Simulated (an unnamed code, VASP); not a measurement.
# ZnO (zincite): VASP beside the unnamed code, part 2 of 2

One calculation is typed for both programs; each brings its own data sets. How far apart do they land? The cell is taken from a series of runs on this material, whose earlier steps may have relaxed, scaled, displaced or heated it; both programs get it as it stands.

VASP 6.6.1 and the unnamed code.

So far: The structure; the unnamed code: zone-centre phonons, PBE with D3(BJ).

## (3) VASP: zone-centre phonons, PBE with D3(BJ)

Level of this step: PBE with D3(BJ); plane waves and PAW (Zn, O) (VASP).

The same cell, functional and mesh now go to VASP, with its own data sets.

Lines of VASP's logs that name or quote its potential files are left out.

The input, INCAR:

```
SYSTEM = ZnO
PREC = Accurate
ENCUT = 600
EDIFF = 1E-08
NELM = 120
ISMEAR = 0
SIGMA = 0.01
LREAL = .FALSE.
ALGO = Normal
GGA = PE
IVDW = 12
NBANDS = 24
LORBIT = 11
LWAVE = .FALSE.
LCHARG = .FALSE.
ISIF = 2
IBRION = 6
NFREE = 2
POTIM = 0.015
NSW = 1
LASPH = .TRUE.
GGA_COMPAT = .FALSE.
EFERMI = MIDGAP
KPAR = 2
```

The input, POSCAR:

```
ZnO
1.0
    3.2552473940      0.0000000000      0.0000000000
   -1.6276236970      2.8191269388      0.0000000000
    0.0000000000      0.0000000000      5.2572402966
Zn O
2 2
Direct
    0.3333333334      0.6666666668      0.5000814260
    0.6666666668      0.3333333334      0.0000814260
    0.6666666668      0.3333333334      0.3789285740
    0.3333333334      0.6666666668      0.8789285740
```

The input, KPOINTS:

```
Automatic mesh
0
Gamma
15 15 10
0 0 0
```

PAW data sets: Zn and O (PBE family, release 64).

The run is started by

```bash
mpirun -np 2 vasp_std
```

Numbers of over 12 decimals in the logs are rounded to 6 here.

What it wrote:

```text
[banner, memory and clock lines left out]
running    2 mpi-ranks, on    1 nodes
 distrk:  each k-point on    1 cores,    2 groups
 distr:  one band on    1 cores,    1 groups

 POSCAR found type information on POSCAR ZnO
 POSCAR found :  2 types and       4 ions
 LDA part: xc-table for (Slater+PW92), standard interpolation
 POSCAR, INCAR and KPOINTS ok, starting setup
 FFT: planning ... GRIDC
 FFT: planning ... GRID_SOFT
 FFT: planning ... GRID
 WAVECAR not read
 entering main loop
       N       E                     dE             d eps       ncg     rms          rms(c)
DAV:   1     0.300425329025E+03    0.30043E+03   -0.20223E+04  7840   0.239E+03
DAV:   2     0.907694247961E+01   -0.29135E+03   -0.27635E+03  8448   0.448E+02
DAV:   3    -0.205923041780E+02   -0.29669E+02   -0.29425E+02  8952   0.147E+02
DAV:   4    -0.210847646594E+02   -0.49246E+00   -0.49217E+00  8808   0.199E+01
DAV:   5    -0.210878037983E+02   -0.30391E-02   -0.30391E-02  9024   0.150E+00    0.145E+01
DAV:   6    -0.177035417116E+02    0.33843E+01   -0.90740E+00 13280   0.673E+01    0.884E+00
DAV:   7    -0.178837007252E+02   -0.18016E+00   -0.27434E+00  8088   0.183E+01    0.527E+00
DAV:   8    -0.178990825388E+02   -0.15382E-01   -0.62787E-01 11728   0.802E+00    0.167E+00
DAV:   9    -0.178450230849E+02    0.54059E-01   -0.13178E-01 11960   0.685E+00    0.317E-01
DAV:  10    -0.178481038943E+02   -0.30808E-02   -0.45363E-02  7872   0.148E+00    0.146E-01
DAV:  11    -0.178480988319E+02    0.50623E-05   -0.94174E-04  9968   0.299E-01    0.284E-02
DAV:  12    -0.178481502882E+02   -0.51456E-04   -0.64027E-05  8560   0.682E-02    0.281E-02
DAV:  13    -0.178481493334E+02    0.95483E-06   -0.12308E-05  9656   0.528E-02    0.121E-02
DAV:  14    -0.178481471697E+02    0.21637E-05   -0.84218E-06  9232   0.255E-02    0.289E-03
DAV:  15    -0.178481468819E+02    0.28774E-06   -0.61309E-07 10392   0.816E-03    0.115E-03
DAV:  16    -0.178481468220E+02    0.59879E-07   -0.78587E-08  8384   0.274E-03    0.970E-04
DAV:  17    -0.178481468017E+02    0.20351E-07   -0.52002E-08  8912   0.312E-03    0.289E-04
DAV:  18    -0.178481467984E+02    0.33197E-08   -0.17328E-08  4600   0.160E-03
   1 F= -.18732802E+02 E0= -.18732802E+02  d E =0.000000E+00
[... from here on, the cycles between the ionic steps are left out ...]
   2 F= -.18731955E+02 E0= -.18731955E+02  d E =0.000000E+00
   3 F= -.18731955E+02 E0= -.18731955E+02  d E =0.000000E+00
   4 F= -.18731491E+02 E0= -.18731491E+02  d E =0.000000E+00
   5 F= -.18731527E+02 E0= -.18731527E+02  d E =0.000000E+00
   6 F= -.18731888E+02 E0= -.18731888E+02  d E =0.000000E+00
   7 F= -.18731888E+02 E0= -.18731888E+02  d E =0.000000E+00
   8 F= -.18731537E+02 E0= -.18731537E+02  d E =0.000000E+00
 Finite differences progress:
  Degree of freedom:   4/  4
  Displacement:        1/  2
  Total:               7/  8
 bond charge predicted
       N       E                     dE             d eps       ncg     rms          rms(c)
DAV:   1    -0.178391592524E+02    0.77466E-02   -0.40996E+00 11424   0.139E+01    0.430E-01
DAV:   2    -0.178472069457E+02   -0.80477E-02   -0.90193E-02 13288   0.337E+00    0.230E-01
DAV:   3    -0.178468965786E+02    0.31037E-03   -0.21923E-03 12760   0.614E-01    0.153E-01
DAV:   4    -0.178468134130E+02    0.83166E-04   -0.52949E-04 17800   0.669E-01    0.221E-02
DAV:   5    -0.178468263185E+02   -0.12906E-04   -0.20537E-04 11960   0.248E-01    0.227E-02
DAV:   6    -0.178468262538E+02    0.64672E-07   -0.96779E-06 14008   0.346E-02    0.964E-03
DAV:   7    -0.178468259526E+02    0.30124E-06   -0.25469E-06 13480   0.190E-02    0.211E-03
DAV:   8    -0.178468259587E+02   -0.61227E-08   -0.42147E-07 12160   0.969E-03    0.708E-04
DAV:   9    -0.178468259519E+02    0.67721E-08   -0.55195E-08 13832   0.350E-03
   9 F= -.18731507E+02 E0= -.18731507E+02  d E =0.000000E+00
 Finite differences progress:
  Degree of freedom:   4/  4
  Displacement:        2/  2
  Total:               8/  8
```

From OUTCAR (step 3):

```text
ion  position               nearest neighbor table
   1  0.333  0.667  0.500-   3 1.98   3 1.98   3 1.98   4 1.99
   2  0.667  0.333  0.000-   4 1.98   4 1.98   4 1.98   3 1.99
   3  0.667  0.333  0.379-   1 1.98   1 1.98   1 1.98   2 1.99
   4  0.333  0.667  0.879-   2 1.98   2 1.98   2 1.98   1 1.99

  LATTYP: Found a hexagonal cell.
 ALAT       =     3.2552473940
 C/A-ratio  =     1.6150048400

 Subroutine GETGRP returns: Found 12 space group operations
 (whereof  6 operations were pure point group operations)

The static configuration has the point symmetry C_3v.
 The point group associated with its full space group is C_6v.

 Found    162 irreducible k-points:

   k-points           NKPTS =    162   k-points in BZ     NKDIM =    162   number of bands    NBANDS=     24

   dimension x,y,z NGX =    28 NGY =   28 NGZ =   42
   dimension x,y,z NGXF=    56 NGYF=   56 NGZF=   84

   ENCUT  =  600.0 eV  44.10 Ry    6.64 a.u.   6.50  6.50 10.50*2*pi/ulx,y,z

   NELECT =      36.0000    total number of electrons

 k-points in reciprocal lattice and weights: Automatic mesh
   0.00000000  0.00000000  0.00000000       0.000
   0.06666667  0.00000000  0.00000000       0.003
   0.13333333  0.00000000  0.00000000       0.003
   0.20000000 -0.00000000  0.00000000       0.003
   0.26666667  0.00000000  0.00000000       0.003
   0.33333333  0.00000000  0.00000000       0.003
   0.40000000 -0.00000000  0.00000000       0.003
   0.46666667 -0.00000000  0.00000000       0.003
   0.06666667  0.06666667  0.00000000       0.003
[...]
23      13.9739      0.00000
    ...

 k-point     3 :       0.1333    0.0000    0.0000
  band No.  band energies     occupation
    ...
     14      -0.3202      2.00000
     15       0.0674      2.00000
     16       0.2176      2.00000
     17       0.8896      2.00000
     18       0.9627      2.00000
     19       2.9454      0.00000
     20       6.9583      0.00000
     21       9.2286      0.00000
     22      12.4069      0.00000
     23      14.0068      0.00000
    ...

 k-point     4 :       0.2000   -0.0000    0.0000
  band No.  band energies     occupation
    ...
     14      -0.9211      2.00000
     15      -0.2669      2.00000
     16      -0.1773      2.00000
     17       0.7394      2.00000
     18       0.8263      2.00000
     19       3.7079      0.00000
     20       7.5981      0.00000
     21       9.2184      0.00000
     22      11.3754      0.00000
     23      13.1574      0.00000
    ...

 k-point     5 :       0.2667    0.0000    0.0000
  band No.  band energies     occupation
    ...
     14      -1.5360      2.00000
     15      -0.7314      2.00000
     16      -0.4629      2.00000
     17       0.5291      2.00000
     18       0.6627      2.00000
     19       4.5043      0.00000
     20       8.1867      0.00000
     21       9.1773      0.00000
     22      10.4855      0.00000
     23      12.4649      0.00000
    ...

 Edisp (eV)   -0.88468

  Total       0.15863     0.15863     0.36167     0.00000     0.00000     0.00000
  in kB       5.26798     5.26798    12.01054     0.00000     0.00000     0.00000
  external pressure =        7.52 kB  Pullay stress =        0.00 kB

  energy-cutoff  :      600.00
  volume of cell :       48.25
      direct lattice vectors                 reciprocal lattice vectors
     3.255247394  0.000000000  0.000000000     0.307196314  0.177359874  0.000000000
    -1.627623697  2.819126939  0.000000000     0.000000000  0.354719749  0.000000000
     0.000000000  0.000000000  5.257240297     0.000000000  0.000000000  0.190213866

 POSITION                                       TOTAL-FORCE (eV/Angst)
 -----------------------------------------------------------------------------------
      0.00000      1.87942      2.62905         0.000000     -0.000000     -0.022547
      1.62762      0.93971      0.00043         0.000000     -0.000000     -0.078397
      1.62762      0.93971      1.97712        -0.000000      0.000000      0.175603
      0.00000      1.87942      4.62074        -0.000000      0.000000     -0.074659
 -----------------------------------------------------------------------------------
    total drift:                               -0.000000     -0.000000     -0.000314

  FREE ENERGIE OF THE ION-ELECTRON SYSTEM (eV)
  ---------------------------------------------------
  free  energy   TOTEN  =       -18.7315065685 eV

  energy  without entropy=      -18.7315065685  energy(sigma->0) =      -18.73150657

 Eigenvectors and eigenvalues of the dynamical matrix
 ----------------------------------------------------

   1 f  =   15.890731 THz    99.844405 2PiTHz  530.057716 cm-1    65.718751 meV
             X         Y         Z           dx          dy          dz
      0.000000  1.879418  2.629048     0.000000   -0.000000   -0.095471
      1.627624  0.939709  0.000428    -0.000000    0.000000    0.095471
      1.627624  0.939709  1.992119    -0.000000    0.000000   -0.700632
      0.000000  1.879418  4.620739     0.000000   -0.000000    0.700632

   2 f  =   12.628949 THz    79.350027 2PiTHz  421.256397 cm-1    52.229113 meV
             X         Y         Z           dx          dy          dz
      0.000000  1.879418  2.629048     0.270640    0.000000    0.000000
      1.627624  0.939709  0.000428    -0.270640   -0.000000    0.000000
      1.627624  0.939709  1.992119    -0.653264   -0.000001   -0.000000
      0.000000  1.879418  4.620739     0.653264    0.000001   -0.000000

   3 f  =   12.628949 THz    79.350027 2PiTHz  421.256397 cm-1    52.229113 meV
             X         Y         Z           dx          dy          dz
      0.000000  1.879418  2.629048    -0.000000    0.270640    0.000000
      1.627624  0.939709  0.000428     0.000000   -0.270640   -0.000000
      1.627624  0.939709  1.992119     0.000001   -0.653264    0.000000
      0.000000  1.879418  4.620739    -0.000001    0.653264    0.000000

   4 f  =   11.681718 THz    73.398397 2PiTHz  389.660157 cm-1    48.311680 meV
             X         Y         Z           dx          dy          dz
      0.000000  1.879418  2.629048     0.313781   -0.000016   -0.000000
      1.627624  0.939709  0.000428     0.313781   -0.000016   -0.000000
      1.627624  0.939709  1.992119    -0.633673    0.000031    0.000000
      0.000000  1.879418  4.620739    -0.633673    0.000031    0.000000

   5 f  =   11.681718 THz    73.398397 2PiTHz  389.660157 cm-1    48.311680 meV
             X         Y         Z           dx          dy          dz
      0.000000  1.879418  2.629048    -0.000016   -0.313781    0.000000
      1.627624  0.939709  0.000428    -0.000016   -0.313781   -0.000000
      1.627624  0.939709  1.992119     0.000031    0.633673    0.000000
      0.000000  1.879418  4.620739     0.000031    0.633673    0.000000

   6 f  =   11.103744 THz    69.766883 2PiTHz  370.381041 cm-1    45.921376 meV
             X         Y         Z           dx          dy          dz
      0.000000  1.879418  2.629048     0.000000   -0.000000    0.314432
      1.627624  0.939709  0.000428     0.000000   -0.000000    0.314432
      1.627624  0.939709  1.992119    -0.000000    0.000000   -0.633350
      0.000000  1.879418  4.620739    -0.000000    0.000000   -0.633350

   7 f  =    7.594933 THz    47.720371 2PiTHz  253.339695 cm-1    31.410105 meV
             X         Y         Z           dx          dy          dz
      0.000000  1.879418  2.629048    -0.000000   -0.000000   -0.700632
      1.627624  0.939709  0.000428    -0.000000   -0.000000    0.700632
      1.627624  0.939709  1.992119     0.000000    0.000000    0.095471
      0.000000  1.879418  4.620739     0.000000    0.000000   -0.095471

   8 f  =    2.575433 THz    16.181921 2PiTHz   85.907189 cm-1    10.651129 meV
             X         Y         Z           dx          dy          dz
      0.000000  1.879418  2.629048     0.653264    0.000147   -0.000000
      1.627624  0.939709  0.000428    -0.653264   -0.000147   -0.000000
      1.627624  0.939709  1.992119     0.270640    0.000061   -0.000000
      0.000000  1.879418  4.620739    -0.270640   -0.000061   -0.000000

   9 f  =    2.575433 THz    16.181921 2PiTHz   85.907189 cm-1    10.651129 meV
             X         Y         Z           dx          dy          dz
      0.000000  1.879418  2.629048    -0.000147    0.653264    0.000000
      1.627624  0.939709  0.000428     0.000147   -0.653264    0.000000
      1.627624  0.939709  1.992119    -0.000061    0.270640    0.000000
      0.000000  1.879418  4.620739     0.000061   -0.270640    0.000000

  10 f/i=    0.004884 THz     0.030687 2PiTHz    0.162915 cm-1     0.020199 meV
             X         Y         Z           dx          dy          dz
      0.000000  1.879418  2.629048    -0.633460    0.016415   -0.000000
      1.627624  0.939709  0.000428    -0.633460    0.016415   -0.000000
      1.627624  0.939709  1.992119    -0.313675    0.008128   -0.000000
      0.000000  1.879418  4.620739    -0.313675    0.008128   -0.000000

  11 f/i=    0.004884 THz     0.030687 2PiTHz    0.162915 cm-1     0.020199 meV
             X         Y         Z           dx          dy          dz
      0.000000  1.879418  2.629048     0.016415    0.633460   -0.000000
      1.627624  0.939709  0.000428     0.016415    0.633460   -0.000000
      1.627624  0.939709  1.992119     0.008128    0.313675   -0.000000
      0.000000  1.879418  4.620739     0.008128    0.313675   -0.000000

  12 f/i=    0.016061 THz     0.100917 2PiTHz    0.535751 cm-1     0.066425 meV
             X         Y         Z           dx          dy          dz
      0.000000  1.879418  2.629048    -0.000000    0.000000    0.633350
      1.627624  0.939709  0.000428    -0.000000    0.000000    0.633350
      1.627624  0.939709  1.992119    -0.000000    0.000000    0.314432
      0.000000  1.879418  4.620739    -0.000000    0.000000    0.314432

 ELASTIC MODULI CONTR FROM IONIC RELAXATION (kBar)
 Direction    XX          YY          ZZ          XY          YZ          ZX
 --------------------------------------------------------------------------------
 XX        -709.8048    293.2802    411.9766      0.0000      0.0000      0.0000
 YY         293.2802   -709.8048    411.9766     -0.0000     -0.0000     -0.0000
 ZZ         411.9766    411.9766   -814.9566     -0.0000      0.0000      0.0000
 XY           0.0000     -0.0000     -0.0000   -501.5425      0.0000      0.0000
 YZ           0.0000     -0.0000      0.0000      0.0000   -187.6597      0.0000
 ZX           0.0000     -0.0000      0.0000      0.0000      0.0000   -187.6586
 --------------------------------------------------------------------------------

 total charge
# of ion       s       p       d       tot
------------------------------------------
    1        0.454   0.477   9.900  10.830
    2        0.454   0.477   9.900  10.830
    3        1.546   3.453   0.000   4.999
    4        1.546   3.453   0.000   4.999
--------------------------------------------------
tot          4.001   7.860  19.799  31.660

[... 1 further part left out ...]
```

CONTCAR:

```
ZnO
   1.00000000000000
     3.2552473940000000    0.0000000000000000    0.0000000000000000
    -1.6276236970000000    2.8191269388000002    0.0000000000000000
     0.0000000000000000    0.0000000000000000    5.2572402966000000
  Zn              O
     2     2
Direct
     0.3333333333999988    0.6666666667999976    0.5000814260000013
     0.6666666667999976    0.3333333333999988    0.0000814260000013
     0.6666666667999976    0.3333333333999989    0.3760753660137297
     0.3333333333999988    0.6666666667999976    0.8789285739999997
```

Levels, forces or a CONTCAR printed for this step are those of its last displaced cell, not of the structure at rest.

## (4) Side by side

Known differences besides the potentials themselves: fixed occupations in the unnamed code, narrow Gaussian smearing in VASP; the cutoff is 420 eV in the unnamed code and 600 eV in VASP; the unnamed code takes the dispersion share of the force constants at frozen C6 weights, VASP differentiates the full forces; VASP uses finite displacements, the unnamed code perturbation theory. Total energies have different zeros and are not compared.

Both answers:

| quantity | unnamed code | VASP | difference |
| --- | --- | --- | --- |
| optical mode 1 to 2 (cm⁻¹) | 87.4 | 85.9 | +1.76 % |
| optical mode 3 (cm⁻¹) | 250.3 | 253.3 | -1.20 % |
| optical mode 4 (cm⁻¹) | 362.0 | 370.4 | -2.25 % |
| optical mode 5 to 6 (cm⁻¹) | 381.6 | 389.7 | -2.08 % |
| optical mode 7 to 8 (cm⁻¹) | 412.8 | 421.3 | -2.01 % |
| optical mode 9 (cm⁻¹) | 524.4 | 530.1 | -1.07 % |

Modes are paired by rising frequency, not by their patterns, so a pair may set unlike modes beside each other; they are those without the splitting of longitudinal modes.

## (5) Results

- r.m.s. difference of the optical zone-centre modes, each program's sorted by frequency (zone-centre phonons, PBE with D3(BJ)): 6.6 cm⁻¹
- difference in optical mode 4 (zone-centre phonons, PBE with D3(BJ)): -2.3 %

In words: The r.m.s. difference of the optical zone-centre modes, each program's sorted by frequency is 6.6 cm⁻¹ (zone-centre phonons, PBE with D3(BJ)). Among the rows given in per cent, the largest difference of the zone-centre phonons, PBE with D3(BJ) pair is in optical mode 4, -2.3 %. Such differences can come from data sets, numerical settings and the points named under the comparisons, not from the functional's error against experiment.

[Lines on the potential files, build, host, timing and source positions are cut from VASP's logs without a mark.]

[Logs are printed without paths, hosts, clocks, repeated set-up lines and the standing remarks that a program may print on its own settings, such as how far it seeks lower states.]

[Hosts, paths, dates, database ids (printed as entryN), source tags and the programs' standing remarks are cut or masked in the printed files.]

[VASP runs that did not converge can be left out without a line of their own.]
